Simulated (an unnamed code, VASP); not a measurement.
**Cross-check of Si2Ni between VASP and the unnamed code**

Aim: how closely do two programs agree when they are given the same cell, functional and k mesh? The cell is taken from a series of runs on this material, whose earlier steps may have relaxed, scaled, displaced or heated it; both programs get it as it stands.

Method: plane waves, with VASP 6.6.1 beside it; PBEsol, in the unnamed code.

## Step 1: The starting structure

Symmetry: R-3m, No. 166, trigonal system. Conventional cell: a = 3.963 Å, b = 3.963 Å, c = 9.087 Å, α = 90.00°, β = 90.00°, γ = 120.00°. Nearest to Si lie 4 Ni at 2.32 to 2.40 Å. Nearest to Ni lie 8 Si at 2.32 to 2.40 Å. Farther neighbours are not listed.

## Step 2: unnamed code: zone-centre phonons, PBEsol

The unnamed code runs on its PAW soft_1 files.

Second derivatives magnify differences that forces hide, and they need a tight electronic threshold.

input.yaml

```yaml
crystal:
  lattice:
    - [-0.1196288411, 2.6829566045, 2.6829566045]
    - [2.6829566045, -0.1196288411, 2.6829566045]
    - [2.6829566045, 2.6829566045, -0.1196288411]
  atoms:
    - { symbol: Si, position: [0.2550680155, 0.2550680155, 0.2550680155] }
    - { symbol: Si, position: [0.7449319845, 0.7449319845, 0.7449319845] }
    - { symbol: Ni, position: [0.0, 0.0, 0.0] }
kpoints:
  mp_grid: { grid: [16, 16, 16] }
hamiltonian:
  xc: pbesol
  pseudopotentials: { kind: paw, paw: { folder: soft_1 }, xc_functional: pbe }
scf:
  occupations: { method: methfessel_paxton, width: 0.2 }
output:
  eigenvalues: true
phonons:
  method: dfpt
```

Started as:

```bash
$ dft run input.yaml --threads 4 --pin off --max-ram 10240MiB --backend cpu --events-out ev --progress --plain --runs-dir out
```

Numbers of over 12 decimals in the logs are rounded to 6 here.

The log of the run:

```text
Engine: dft, x86_64-unknown-linux-gnu
Pseudopotentials: kind: paw
Pseudopotential: Si, paw, valence charge 4, recommended cutoff 420 eV (normal), soft_1/Si.paw
Pseudopotential: Ni, paw, valence charge 18, recommended cutoff 420 eV (normal), soft_1/Ni.paw
Functional definition: PBEsol
  exchange = pbesol_x
  correlation = pbesol_c
Crystal: 3 atoms, lattice volume = 41.207 Å³
Basis set: ecut = 420 eV, 827 PW (Γ), exchange–correlation on 54×54×54 points (8 copies of the dense FFT grid, shifted against one another)
Bands: 17, of which v1, the nominal top of the filled ones, is band 13 counted from 1 (12 counted from 0)
Symmetry: 12 space group operations
k-points: 1098 of 4096 (irreducible under 2 space group operations, time reversal used)
Non-local potential: Si, projectors of the file, l = 0: 2, l = 1: 2, l = 2: 1
Non-local potential: Ni, projectors of the file, l = 0: 3, l = 1: 2, l = 2: 3, l = 3: 1
PAW form: soft (Blöchl's): semilocal exchange-correlation on the pseudo side does not see the compensation charge
PAW frozen core: Si, regenerated for the run's functional, and the local potential with it (the file was generated under x = pbe(κ = 0.804, μ = 0.219515), c = pbe(β = 0.066725))
PAW frozen core: Ni, regenerated for the run's functional, and the local potential with it (the file was generated under x = pbe(κ = 0.804, μ = 0.219515), c = pbe(β = 0.066725))
PAW one-centre angular grid: Si, 110 points (default); XC on 64 Gauss nodes
PAW one-centre angular grid: Ni, 590 points (default); XC on 64 Gauss nodes
Initial density: superposition of atomic densities (chi_scale 0.1, normalization cell, long waves kept (reshape's long-wave potential 0.00 eV rms))
Initial wavefunctions: pseudopotential atomic-orbital guess
Functional: x = pbesol(κ = 0.804, μ = 0.123457), c = pbesol(β = 0.046)
SCF iter   1: F=—  HF=-7050.133412 eV  |F-HF|=—  |Δ(HF+E_count)|=         —  Δρ=9.16e-2  dr2=4.41e0  ethr=3.10e-3  ⟨swp⟩=5.4  Hψ=95049  notcnv=0
preconditioner: auto → Kerker (q_TF=auto, 2.527 Å⁻¹)  [metal: Δε(μ)=0.003 eV  Ē_g=8.549 eV  σ=0.200 eV  W_gap=0.01  n_scr=14 (ndim 8)  ℏωp=24.5 eV  f_vac=0.000  D(μ)=0.86/eV (n_scr^D=0)]
SCF iter   2: F=—  HF=-7049.570619 eV  |F-HF|=—  |Δ(HF+E_count)|=   5.63e-1  S|Δr|=    0.00e0  Δρ=3.82e-2  dr2=1.12e0  ethr=3.10e-3  ⟨swp⟩=2.9  Hψ=37660  notcnv=0  defer=17
SCF iter   3: F=—  HF=-7049.258047 eV  |F-HF|=—  |Δ(HF+E_count)|=   3.13e-1  S|Δr|=    0.00e0  Δρ=2.30e-2  dr2=2.54e-1  ethr=3.10e-3  ⟨swp⟩=2.9  Hψ=35534  notcnv=0  defer=17
SCF iter   4: F=—  HF=-7049.220300 eV  |F-HF|=—  |Δ(HF+E_count)|=   3.77e-2  S|Δr|=    0.00e0  Δρ=1.07e-2  dr2=3.44e-2  ethr=9.78e-4  ⟨swp⟩=2.0  Hψ=31175  notcnv=0  defer=10
SCF iter   5: F=—  HF=-7049.219712 eV  |F-HF|=—  |Δ(HF+E_count)|=   5.88e-4  S|Δr|=    0.00e0  Δρ=5.82e-3  dr2=1.27e-2  ethr=1.32e-4  ⟨swp⟩=2.3  Hψ=23515  notcnv=0  defer=6
SCF iter   6: F=—  HF=-7049.218880 eV  |F-HF|=—  |Δ(HF+E_count)|=   8.32e-4  S|Δr|=    0.00e0  Δρ=2.84e-3  dr2=3.28e-3  ethr=4.87e-5  ⟨swp⟩=1.0  Hψ=18660  notcnv=0  defer=6
SCF iter   7: F=—  HF=-7049.218514 eV  |F-HF|=—  |Δ(HF+E_count)|=   3.66e-4  S|Δr|=    0.00e0  Δρ=5.52e-4  dr2=1.27e-4  ethr=1.26e-5  ⟨swp⟩=1.0  Hψ=18660  notcnv=0  defer=6
SCF iter   8: F=—  HF=-7049.218510 eV  |F-HF|=—  |Δ(HF+E_count)|=   3.64e-6  S|Δr|=    0.00e0  Δρ=5.30e-5  dr2=1.26e-6  ethr=4.87e-7  ⟨swp⟩=1.9  Hψ=24070  notcnv=0  defer=6
SCF iter   9: F=—  HF=-7049.218519 eV  |F-HF|=—  |Δ(HF+E_count)|=   8.99e-6  S|Δr|=    0.00e0  Δρ=7.91e-6  dr2=1.54e-8  ethr=4.85e-9  ⟨swp⟩=2.2  Hψ=29160  notcnv=0  defer=6
SCF iter  10: F=—  HF=-7049.218519 eV  |F-HF|=—  |Δ(HF+E_count)|=  5.88e-10  S|Δr|=    0.00e0  Δρ=1.20e-6  dr2=3.66e-10  ethr=5.93e-11  ⟨swp⟩=2.1  Hψ=31746  notcnv=0  defer=6
SCF iter  11: F=—  HF=-7049.218519 eV  |F-HF|=—  |Δ(HF+E_count)|=  3.79e-10  S|Δr|=    0.00e0  Δρ=4.23e-7  dr2=6.25e-11  ethr=1.41e-12  ⟨swp⟩=2.0  Hψ=28932  notcnv=0  defer=6
SCF iter  12: F=-7049.218519 eV  HF=-7049.218519 eV  |F-HF|=1.82e-12  |Δ(HF+E_count)|=  3.64e-12  S|Δr|=    0.00e0  Δρ=6.88e-8  dr2=1.37e-12  ethr=1.00e-12  ⟨swp⟩=4.7  Hψ=86420  notcnv=0
SCF 1 converged in 12 iterations: F = -7049.218519 eV  dr2 = 1.37e-12
  greatest PAW one-centre occupation: 1.000 electrons in one spin orbital (limit 2), on the Ni atom at site 2 (counted from 0), in its partial waves of l = 1
DFPT response loops at Γ: preconditioner auto → Kerker (q_TF=auto, 2.527 Å⁻¹) (partly filled bands, converged f_vac=0.000); β = 1.00, the filter's whole step (`scf.mixing.beta` (0.50) is not read by the response loops under this deck's `scf.mixing.preconditioner`; to damp them name `kerker` or `kerker_dos`, under which they read `scf.mixing.beta`, and type it under 1.00, their step now; both keys bind the ground state too); Broyden in place of MSR1
SCF converged after 12 iterations
Stability not checked: this state was not tested for a lower state beside it, because cold or Methfessel-Paxton smearing, or corrected tetrahedra, fill the levels in a way that the test cannot read (fill_not_monotonic; see scf.lower_state_search)
Free energy (F): -7049.218519 eV
Harris-Foulkes:  -7049.218519 eV  (|F-HF|=1.82e-12)
Internal energy: -7049.218570 eV  (E = F + TS)
E sigma→0 (E₀):  -7049.218532 eV
Entropy (-TS):   0.000051 eV (0.017 meV/atom)
Fermi energy:    12.285227 eV
--- Per-component energies (eV) ---
  E_band       = -360.842453
  E_kinetic    = 426.443219
  E_local      = -4262.198903  (includes V_loc(G=0)·N_el)
  E_nonlocal   = -75.282611
  E_hartree    = 2195.148977
  E_xc         = -227.023385
  E_vxc        = -245.085681  (∫ρ·V_xc dr)
  E_paw        = -2614.298114  (= ΣΔE_a)
  E_vpaw       = -595.017393  (= ΣTr[D̂ρ^β])
  E_aug_tail   = 0.000883  (compensation charges beyond the density's cutoff)
  E_ewald      = -2492.269046
  E_core_change = 0.260411  (= ΣΔE_core)
  E_smearing   = 0.000051  (= −TS)
  E_closure    = -0.000000  (closes the sum)
  Σ components = -7049.218519   (vs F -7049.218519, Δ=0.00e0)
--- Band table (eV; the first three rows and the last of 1098) ---
  k-point 0: bands = [... 9 lower, 9.1007, 11.6060, 13.8238, 13.8238, 14.3104, 14.3104, 14.4092, 15.6506]
  k-point 1: bands = [... 9 lower, 9.0922, 11.5763, 13.1313, 13.4787, 14.1005, 14.6826, 15.3029, 15.7021]
  k-point 2: bands = [... 9 lower, 9.0716, 11.2509, 12.6498, 12.9944, 13.8351, 15.1788, 15.4896, 16.2671]
  k-point 1097: bands = [... 9 lower, 9.3127, 9.3127, 10.7726, 10.7726, 13.3007, 13.7514, 13.7514, 14.3928]
--- Phonons (Γ-DFPT): 2 representative perturbations + reference, on 1098 of 4096 k-points (Σ response iterations 6) ---
  k mesh reduced under 2 symmetry operations, with k and −k counted as one. Each operation leaves every solved perturbation unchanged. A smaller set is not used because it would not reduce the number of displacements times k-points to solve
  ASR residual: 2.783e-5 → 0.000e0 eV/Å²; symmetrization residual: 3.290e-6 eV/Å²
  ASR residual per site (eV/Å²): 6.68e-6 6.68e-6 2.78e-5
  Γ frequencies (cm⁻¹): 0.00 0.00 0.00 254.82 254.82 280.07 280.07 321.06 331.92
  non-analytic LO–TO correction: not included (Born effective charges unavailable; polar crystals: no LO–TO splitting at Γ)
```

Wall time 2.2 min (4 threads of Intel Xeon at 2.50GHz (Skylake/Cascade Lake), shared host); peak memory 2.4 GiB.

(Part 1 of 2 ends here.)

[Lines on the potential files, build, host, timing and source positions are cut from VASP's logs without a mark.]

[Logs are printed without paths, hosts, clocks, repeated set-up lines and the standing remarks that a program may print on its own settings, such as how far it seeks lower states.]

[Hosts, paths, dates, database ids (printed as entryN), source tags and the programs' standing remarks are cut or masked in the printed files.]

[VASP runs that did not converge can be left out without a line of their own.]
